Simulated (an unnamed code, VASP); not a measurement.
# Cross-check of SrHBrO between VASP and the unnamed code

One calculation is typed for both programs; each brings its own data sets and cutoff. How far apart do they land? The cell is taken from a series of runs on this material, whose earlier steps may have relaxed, scaled, displaced or heated it; both programs get it as it stands.

Program: the unnamed code. Level of theory: plane waves, with VASP 6.6.1 beside it; single point at PBE with D3(BJ). Results are calculated unless marked as measured.

**1. Set-up**

The cell holds 8 atoms: 2 Br, 2 Sr, 2 H and 2 O. Cell: a = 5.951 Å, b = 5.951 Å, c = 19.650 Å, α = 90.0°, β = 90.0°, γ = 42.8°. It derives from SrHBrO. As first built, before any earlier steps moved the atoms (in the runner's words): kind sheets cut from a layered crystal; sheets 1. Vacuum lies along c.

**2. The unnamed code: single point, PBE with D3(BJ)**

The unnamed code runs on its default PAW (the set named soft_2) files.

With cell and atoms fixed, the geometry can't cause a difference; cores, projectors, grids and the points listed under the comparison can.

input.yaml reads:

```yaml
crystal:
  lattice:
    - [5.950577388, 0.0, 0.0]
    - [4.368944394, 4.040011898, 0.0]
    - [0.0, 0.0, 19.6503130456]
  atoms:
    - { symbol: Br, position: [0.4524714482, 0.4524714482, 0.6183925673] }
    - { symbol: Br, position: [0.3536875148, 0.3536875148, 0.3816074327] }
    - { symbol: Sr, position: [0.1545868284, 0.1545868284, 0.5794045954] }
    - { symbol: Sr, position: [0.6515721346, 0.6515721346, 0.4205954046] }
    - { symbol: H, position: [0.8209011017, 0.8209011017, 0.5431331239] }
    - { symbol: H, position: [0.9852578613, 0.9852578613, 0.4568668761] }
    - { symbol: O, position: [0.7336129908, 0.7336129908, 0.5363881284] }
    - { symbol: O, position: [0.0725459722, 0.0725459722, 0.4636118716] }
hamiltonian:
  xc: pbe
  pseudopotentials: { kind: paw }
  dispersion: d3bj
kpoints:
  mp_grid: { grid: [6, 6, 1] }
  band_path:
    path:
      - [0.0, 0.0, 0.0]
      - [0.02218, -0.02218, 0.0]
      - [0.06653, -0.06653, 0.0]
      - [0.11089, -0.11089, 0.0]
      - [0.15525, -0.15525, 0.0]
      - [0.1996, -0.1996, 0.0]
      - [0.24396, -0.24396, 0.0]
      - [0.28832, -0.28832, 0.0]
      - [0.32088, -0.24396, 0.0]
      - [0.38602, -0.15525, 0.0]
      - [0.41858, -0.11089, 0.0]
      - [0.48372, -0.02218, 0.0]
      - [0.54885, 0.06653, 0.0]
      - [0.61398, 0.15525, 0.0]
      - [0.67912, 0.24396, 0.0]
      - [0.71168, 0.28832, 0.0]
      - [0.67912, 0.32088, 0.0]
      - [0.64655, 0.35345, 0.0]
      - [0.61398, 0.38602, 0.0]
      - [0.58142, 0.41858, 0.0]
      - [0.56513, 0.43487, 0.0]
      - [0.53257, 0.46743, 0.0]
      - [0.5, 0.5, 0.0]
      - [0.46154, 0.46154, 0.0]
      - [0.38462, 0.38462, 0.0]
      - [0.30769, 0.30769, 0.0]
      - [0.23077, 0.23077, 0.0]
      - [0.15385, 0.15385, 0.0]
      - [0.07692, 0.07692, 0.0]
      - [0.0, 0.0, 0.0]
    npoints: 1
scf:
  occupations: { method: gaussian, width: 0.05 }
  n_extra_bands: 10
efield:
  axis: 3
  dipole_correction: true
  ramp_width: 0.04
output:
  forces: true
  eigenvalues: true
```

The run is started by

```sh
dft run input.yaml --threads 4 --pin off --max-ram 9216MiB --backend cpu --events-out ev --progress --plain --runs-dir out
```

Numbers of over 12 decimals in the logs are rounded to 6 here.

The program printed:

```text
scf.n_extra_bands = 10 over 24 filled bands (N_el = 48.0): the run solves 34 bands
Engine: dft, aarch64-unknown-linux-gnu
Pseudopotentials: kind: paw
Pseudopotential: Br, paw, valence charge 7, recommended cutoff 420 eV (normal), Br.paw
Pseudopotential: Sr, paw, valence charge 10, recommended cutoff 420 eV (normal), Sr.paw
Pseudopotential: H, paw, valence charge 1, recommended cutoff 420 eV (normal), H.paw
Pseudopotential: O, paw, valence charge 6, recommended cutoff 420 eV (normal), O.paw
Functional definition: PBE
  parameter kappa = 0.804
  parameter beta = 0.066725
  exchange = pbe_x(kappa = kappa, mu = beta*pi^2/3)
  correlation = pbe_c(beta = beta)
Crystal: 8 atoms, lattice volume = 472.401 Å³
Basis set: ecut = 420 eV, 9249 PW (Γ), exchange–correlation on 80×80×270 points (8 copies of the dense FFT grid, shifted against one another)
Bands: 34, of which v1, the nominal top of the filled ones, is band 24 counted from 1 (23 counted from 0)
Symmetry: 2 space group operations
k-points: 13 of 36 (time reversal used)
Non-local potential: Br, projectors of the file, l = 0: 2, l = 1: 2, l = 2: 2
Non-local potential: Sr, projectors of the file, l = 0: 3, l = 1: 2, l = 2: 2
Non-local potential: H, projectors of the file, l = 0: 2, l = 1: 1
Non-local potential: O, projectors of the file, l = 0: 2, l = 1: 2, l = 2: 1
PAW form: soft (Blöchl's): semilocal exchange-correlation on the pseudo side does not see the compensation charge
PAW one-centre angular grid: Br, 110 points (default); XC on 64 Gauss nodes
PAW one-centre angular grid: Sr, 110 points (default); XC on 64 Gauss nodes
PAW one-centre angular grid: H, 110 points (default); XC on 64 Gauss nodes
PAW one-centre angular grid: O, 110 points (default); XC on 64 Gauss nodes
Initial density: superposition of atomic densities (neutral atoms: chi_scale 0, normalization atom), corrected by the library's trained network
Initial wavefunctions: pseudopotential atomic-orbital guess
Functional: x = pbe(κ = 0.804, μ = 0.219515), c = pbe(β = 0.066725)
SCF iter   1: F=—  HF=-13832.876446 eV  |F-HF|=—  |Δ(HF+E_count)|=         —  Δρ=1.08e-3  dr2=6.92e-3  ethr=1.77e-3  p=0.000 e·Å  D=5.63e-14 V/Å  ΔV_dip=-0.00 eV  dr2_dipole=8.82e-9  V_vac-E_F(+/−)=4.07/4.07 eV  ⟨swp⟩=13.7  Hψ=3395  notcnv=0  defer=1
efield: sawtooth ramp at fractional position 0.9800 (placed from the atoms, in the widest stretch of the axis that holds none; the zero of the levels goes with the place), width 0.0400; the density the first Hamiltonian is built on has a dipole p = 0.000 e·Å; the dipole correction subtracts the counter field D = 5.63e-14 V/Å, which shifts the + side's vacuum level by -0.00 eV against the − side's; the planar-averaged density in the ramp window peaks in size at 4.3e-6 e/Å³
preconditioner: auto → Resta (q_TF=auto, 1.864 Å⁻¹)  ε∞=1.7  [insulator: Δε(μ)=4.120 eV  Ē_g=14.050 eV  σ=0.050 eV  W_gap=1.00  n_scr=56 (ndim 8)  ℏωp=11.3 eV  f_vac=0.610  D(μ)=0.00/eV (n_scr^D=0)  ε∞_Penn≈1.7  vacuum switching on, ρ_ref=1.4e-2 e/Å³]
SCF iter   2: F=—  HF=-13832.881513 eV  |F-HF|=—  |Δ(HF+E_count)|=   5.07e-3  Δρ=8.86e-4  dr2=3.45e-3  ethr=1.44e-5  p=0.000 e·Å  D=2.69e-5 V/Å  ΔV_dip=-0.00 eV  dr2_dipole=4.68e-9  V_vac-E_F(+/−)=4.09/4.09 eV  ⟨swp⟩=3.1  Hψ=1077  notcnv=0  defer=38
SCF iter   3: F=—  HF=-13832.881086 eV  |F-HF|=—  |Δ(HF+E_count)|=   4.28e-4  Δρ=2.69e-4  dr2=4.07e-4  ethr=7.19e-6  p=0.000 e·Å  D=1.40e-5 V/Å  ΔV_dip=-0.00 eV  dr2_dipole=8.68e-10  V_vac-E_F(+/−)=4.11/4.11 eV  ⟨swp⟩=2.0  Hψ=674  notcnv=0  defer=38
SCF iter   4: F=—  HF=-13832.881531 eV  |F-HF|=—  |Δ(HF+E_count)|=   4.45e-4  Δρ=9.43e-5  dr2=6.49e-5  ethr=8.49e-7  p=-0.000 e·Å  D=-6.10e-6 V/Å  ΔV_dip=0.00 eV  dr2_dipole=3.67e-10  V_vac-E_F(+/−)=4.14/4.14 eV  ⟨swp⟩=2.4  Hψ=762  notcnv=0  defer=38
SCF iter   5: F=—  HF=-13832.881534 eV  |F-HF|=—  |Δ(HF+E_count)|=   2.79e-6  Δρ=4.30e-5  dr2=1.06e-5  ethr=1.35e-7  p=-0.000 e·Å  D=-1.83e-6 V/Å  ΔV_dip=0.00 eV  dr2_dipole=7.41e-12  V_vac-E_F(+/−)=4.14/4.14 eV  ⟨swp⟩=2.1  Hψ=598  notcnv=0  defer=38
SCF iter   6: F=—  HF=-13832.881535 eV  |F-HF|=—  |Δ(HF+E_count)|=   1.37e-6  Δρ=1.90e-5  dr2=1.51e-6  ethr=2.21e-8  p=-0.000 e·Å  D=-1.40e-6 V/Å  ΔV_dip=0.00 eV  dr2_dipole=8.69e-11  V_vac-E_F(+/−)=4.15/4.15 eV  ⟨swp⟩=2.2  Hψ=646  notcnv=0  defer=38
SCF iter   7: F=—  HF=-13832.881535 eV  |F-HF|=—  |Δ(HF+E_count)|=   1.29e-7  Δρ=8.48e-6  dr2=2.74e-7  ethr=3.15e-9  p=0.000 e·Å  D=6.38e-7 V/Å  ΔV_dip=-0.00 eV  dr2_dipole=1.70e-11  V_vac-E_F(+/−)=4.15/4.15 eV  ⟨swp⟩=2.0  Hψ=687  notcnv=0  defer=38
SCF iter   8: F=-13832.881535 eV  HF=-13832.881535 eV  |F-HF|=3.14e-8  |Δ(HF+E_count)|=   2.06e-8  Δρ=1.36e-6  dr2=7.14e-9  ethr=2.08e-10  p=0.000 e·Å  D=3.90e-8 V/Å  ΔV_dip=-0.00 eV  dr2_dipole=5.76e-14  V_vac-E_F(+/−)=4.15/4.15 eV  ⟨swp⟩=16.8  Hψ=2682  notcnv=0
SCF 1 converged in 8 iterations: F = -13832.881535 eV  dr2 = 7.14e-9
  greatest PAW one-centre occupation: 0.987 electrons in one spin orbital (limit 2), on the Sr atom at site 3 (counted from 0), in its partial waves of l = 0
NSCF: frozen V_eff on 30 k-points
efield: sawtooth ramp at fractional position 0.9800 (kept from the solve that this one continues, or follows in the run), width 0.0400; the density the first Hamiltonian is built on has a dipole p = 0.000 e·Å; the dipole correction subtracts the counter field D = 3.90e-8 V/Å, which shifts the + side's vacuum level by -0.00 eV against the − side's; the planar-averaged density in the ramp window peaks in size at 1.7e-6 e/Å³
SCF converged after 8 iterations
Free energy (F): -13832.881535 eV
Harris-Foulkes:  -13832.881535 eV  (|F-HF|=3.14e-8)
Internal energy: -13832.881535 eV  (E = F + TS)
E sigma→0 (E₀):  -13832.881535 eV
Fermi energy:    -0.891484 eV
Dipole field:    D = -0.000000 V/Å  (p = -0.000000 e·Å, saw-weighted, corrected)
Work function:   Φ+ = 4.1466 eV   Φ− = 4.1466 eV
Levels:          The Fermi level and band energies are counted from a zero that moves with the ramp; work functions are not
--- Per-component energies (eV) ---
  E_band       = -601.925491
  E_kinetic    = 1135.658968
  E_local      = -16666.339086  (includes V_loc(G=0)·N_el)
  E_nonlocal   = 643.721750
  E_hartree    = 7603.408082
  E_xc         = -1042.310723
  E_vxc        = -743.899080  (∫ρ·V_xc dr)
  E_paw        = -10200.276218  (= ΣΔE_a)
  E_vpaw       = -177.887879  (= ΣTr[D̂ρ^β])
  E_aug_tail   = 0.002512  (compensation charges beyond the density's cutoff)
  E_efield     = 0.000000  (sawtooth field / dipole correction)
  E_vefield    = 0.000000  (∫n·V_field dr)
  E_ewald      = 4694.118206
  E_disp       = -0.865027  (pairwise vdW)
  E_smearing   = -0.000000  (= −TS)
  E_closure    = -0.000000  (closes the sum)
  Σ components = -13832.881535   (vs F -13832.881535, Δ=0.00e0)
--- Forces (eV/Å), atoms counted from 1 ---
  atom   1  Br    -0.01434790    -0.00561709    -0.00331556
  atom   2  Br     0.01434818     0.00561720     0.00331553
  atom   3  Sr    -0.00170916    -0.00066912    -0.04186215
  atom   4  Sr     0.00171053     0.00066966     0.04186116
  atom   5  H     -0.15051433    -0.05892518    -0.00018102
  atom   6  H      0.15047261     0.05890885     0.00017553
  atom   7  O      0.08455451     0.03310243     0.02519005
  atom   8  O     -0.08450616    -0.03308350    -0.02518181
  max |Σ_I F_I| component: 8.27e-6 eV/Å
--- Band table (eV; the first three rows and the last of 13) ---
  k-point 0: bands = [... 20 lower, -3.5563, -3.2564, -3.1305, -2.9462, 1.1632, 1.9002, 3.0295, 3.3466, ... 6 higher]
  k-point 1: bands = [... 20 lower, -3.4995, -3.3666, -3.2099, -3.1863, 1.6165, 2.1847, 3.1957, 3.4495, ... 6 higher]
  k-point 2: bands = [... 20 lower, -3.6264, -3.5071, -3.2138, -3.2056, 2.4346, 2.7091, 3.3414, 3.3794, ... 6 higher]
  k-point 12: bands = [... 20 lower, -3.2395, -3.1874, -3.1735, -3.1448, 2.4639, 2.4796, 2.5929, 3.1465, ... 6 higher]
```

Run time: 14 s. Hardware: 4 threads of Arm Neoverse V1, shared host; peak memory 0.82 GiB.

Reading the cycles: dr2 is the Hartree energy of the density residual (eV), the measure of convergence; HF is the Harris–Foulkes estimate of the energy, which meets the free energy F at convergence.

**3. VASP: single point, PBE with D3(BJ)**

The same cell, functional, mesh and smearing now go to VASP, with its own data sets and cutoff.

Lines of VASP's logs that name or quote its potential files are left out.

INCAR reads:

```
SYSTEM = SrHBrO
PREC = Accurate
ENCUT = 670
EDIFF = 1E-06
NELM = 100
ISMEAR = 0
SIGMA = 0.05
LREAL = .FALSE.
ALGO = Normal
GGA = PE
IVDW = 12
NBANDS = 32
LORBIT = 11
LWAVE = .FALSE.
LCHARG = .FALSE.
KPAR = 2
ISIF = 0
LDIPOL = .TRUE.
IDIPOL = 3
DIPOL = 0.5 0.5 0.5
LVHAR = .TRUE.
```

POSCAR reads:

```
SrHBrO
1.0
    5.9505773880      0.0000000000      0.0000000000
    4.3689443940      4.0400118980      0.0000000000
    0.0000000000      0.0000000000     19.6503130456
Br Sr H O
2 2 2 2
Direct
    0.4524714482      0.4524714482      0.6183925673
    0.3536875148      0.3536875148      0.3816074327
    0.1545868284      0.1545868284      0.5794045954
    0.6515721346      0.6515721346      0.4205954046
    0.8209011017      0.8209011017      0.5431331239
    0.9852578613      0.9852578613      0.4568668761
    0.7336129908      0.7336129908      0.5363881284
    0.0725459722      0.0725459722      0.4636118716
```

KPOINTS reads:

```
Automatic mesh
0
Gamma
6 6 1
0 0 0
```

PAW data sets: Br_GW, Sr_sv_GW, H_GW and O_GW (PBE family, release 64).

The run is started by

```sh
mpirun -np 2 vasp_std
```

The program printed:

```text
[banner, memory and clock lines left out]
running    2 mpi-ranks, on    1 nodes
 distrk:  each k-point on    1 cores,    2 groups
 distr:  one band on    1 cores,    1 groups

 POSCAR found type information on POSCAR BrSrH O
 POSCAR found :  4 types and       8 ions
 LDA part: xc-table for (Slater+PW92), standard interpolation
 POSCAR, INCAR and KPOINTS ok, starting setup
 FFT: planning ... GRIDC
 FFT: planning ... GRID_SOFT
 FFT: planning ... GRID
 WAVECAR not read
 entering main loop
       N       E                     dE             d eps       ncg     rms          rms(c)
DAV:   1     0.570473742234E+03    0.57047E+03   -0.20378E+04   864   0.139E+03
DAV:   2     0.495736921872E+02   -0.52090E+03   -0.49582E+03  1328   0.354E+02
DAV:   3    -0.515048459396E+02   -0.10108E+03   -0.10063E+03  1072   0.166E+02
DAV:   4    -0.562325988119E+02   -0.47278E+01   -0.47215E+01  1384   0.571E+01
DAV:   5    -0.563064721644E+02   -0.73873E-01   -0.73818E-01  1040   0.425E+00    0.188E+01
DAV:   6    -0.489632342546E+02    0.73432E+01   -0.29182E+01  1248   0.434E+01    0.221E+01
DAV:   7    -0.488682137342E+02    0.95021E-01   -0.12057E+00  1048   0.594E+00    0.151E+01
DAV:   8    -0.484785927659E+02    0.38962E+00   -0.68375E-01  1224   0.878E+00    0.484E+00
DAV:   9    -0.483130285708E+02    0.16556E+00   -0.46127E-01  1040   0.376E+00    0.225E+00
DAV:  10    -0.483109149619E+02    0.21136E-02   -0.76996E-02  1224   0.240E+00    0.110E+00
DAV:  11    -0.483036228312E+02    0.72921E-02   -0.15567E-02  1288   0.106E+00    0.156E+00
DAV:  12    -0.483033306569E+02    0.29217E-03   -0.12439E-02  1200   0.740E-01    0.906E-01
DAV:  13    -0.483037357632E+02   -0.40511E-03   -0.64928E-03  1144   0.619E-01    0.130E-01
DAV:  14    -0.483045984768E+02   -0.86271E-03   -0.10151E-03  1200   0.280E-01    0.110E-01
[...]
DAV:  18    -0.483060169085E+02   -0.39872E-03   -0.49055E-05  1000   0.280E-02    0.265E-02
DAV:  19    -0.483062811325E+02   -0.26422E-03   -0.25943E-05   984   0.207E-02    0.595E-02
DAV:  20    -0.483063788654E+02   -0.97733E-04   -0.93219E-06  1104   0.182E-02    0.272E-02
DAV:  21    -0.483064479527E+02   -0.69087E-04   -0.79289E-06   992   0.190E-02    0.494E-03
DAV:  22    -0.483064583602E+02   -0.10407E-04   -0.10537E-06   760   0.718E-03    0.164E-03
DAV:  23    -0.483064654557E+02   -0.70955E-05   -0.11636E-06   736   0.686E-03    0.104E-03
DAV:  24    -0.483064672311E+02   -0.17754E-05   -0.25281E-07   656   0.470E-03    0.124E-03
DAV:  25    -0.483064676375E+02   -0.40635E-06   -0.10718E-07   696   0.337E-03
   1 F= -.49171374E+02 E0= -.49171374E+02  d E =-.147572E-15
```

Hardware: 2 MPI ranks of AMD EPYC 7R43 (Zen 3), shared host.

(Part 1 of 2 ends here.)

[Lines on the potential files, build, host, timing and source positions are cut from VASP's logs without a mark.]

[Logs are printed without paths, hosts, clocks, repeated set-up lines and the standing remarks that a program may print on its own settings, such as how far it seeks lower states.]

[Hosts, paths, dates, database ids (printed as entryN), source tags and the programs' standing remarks are cut or masked in the printed files.]
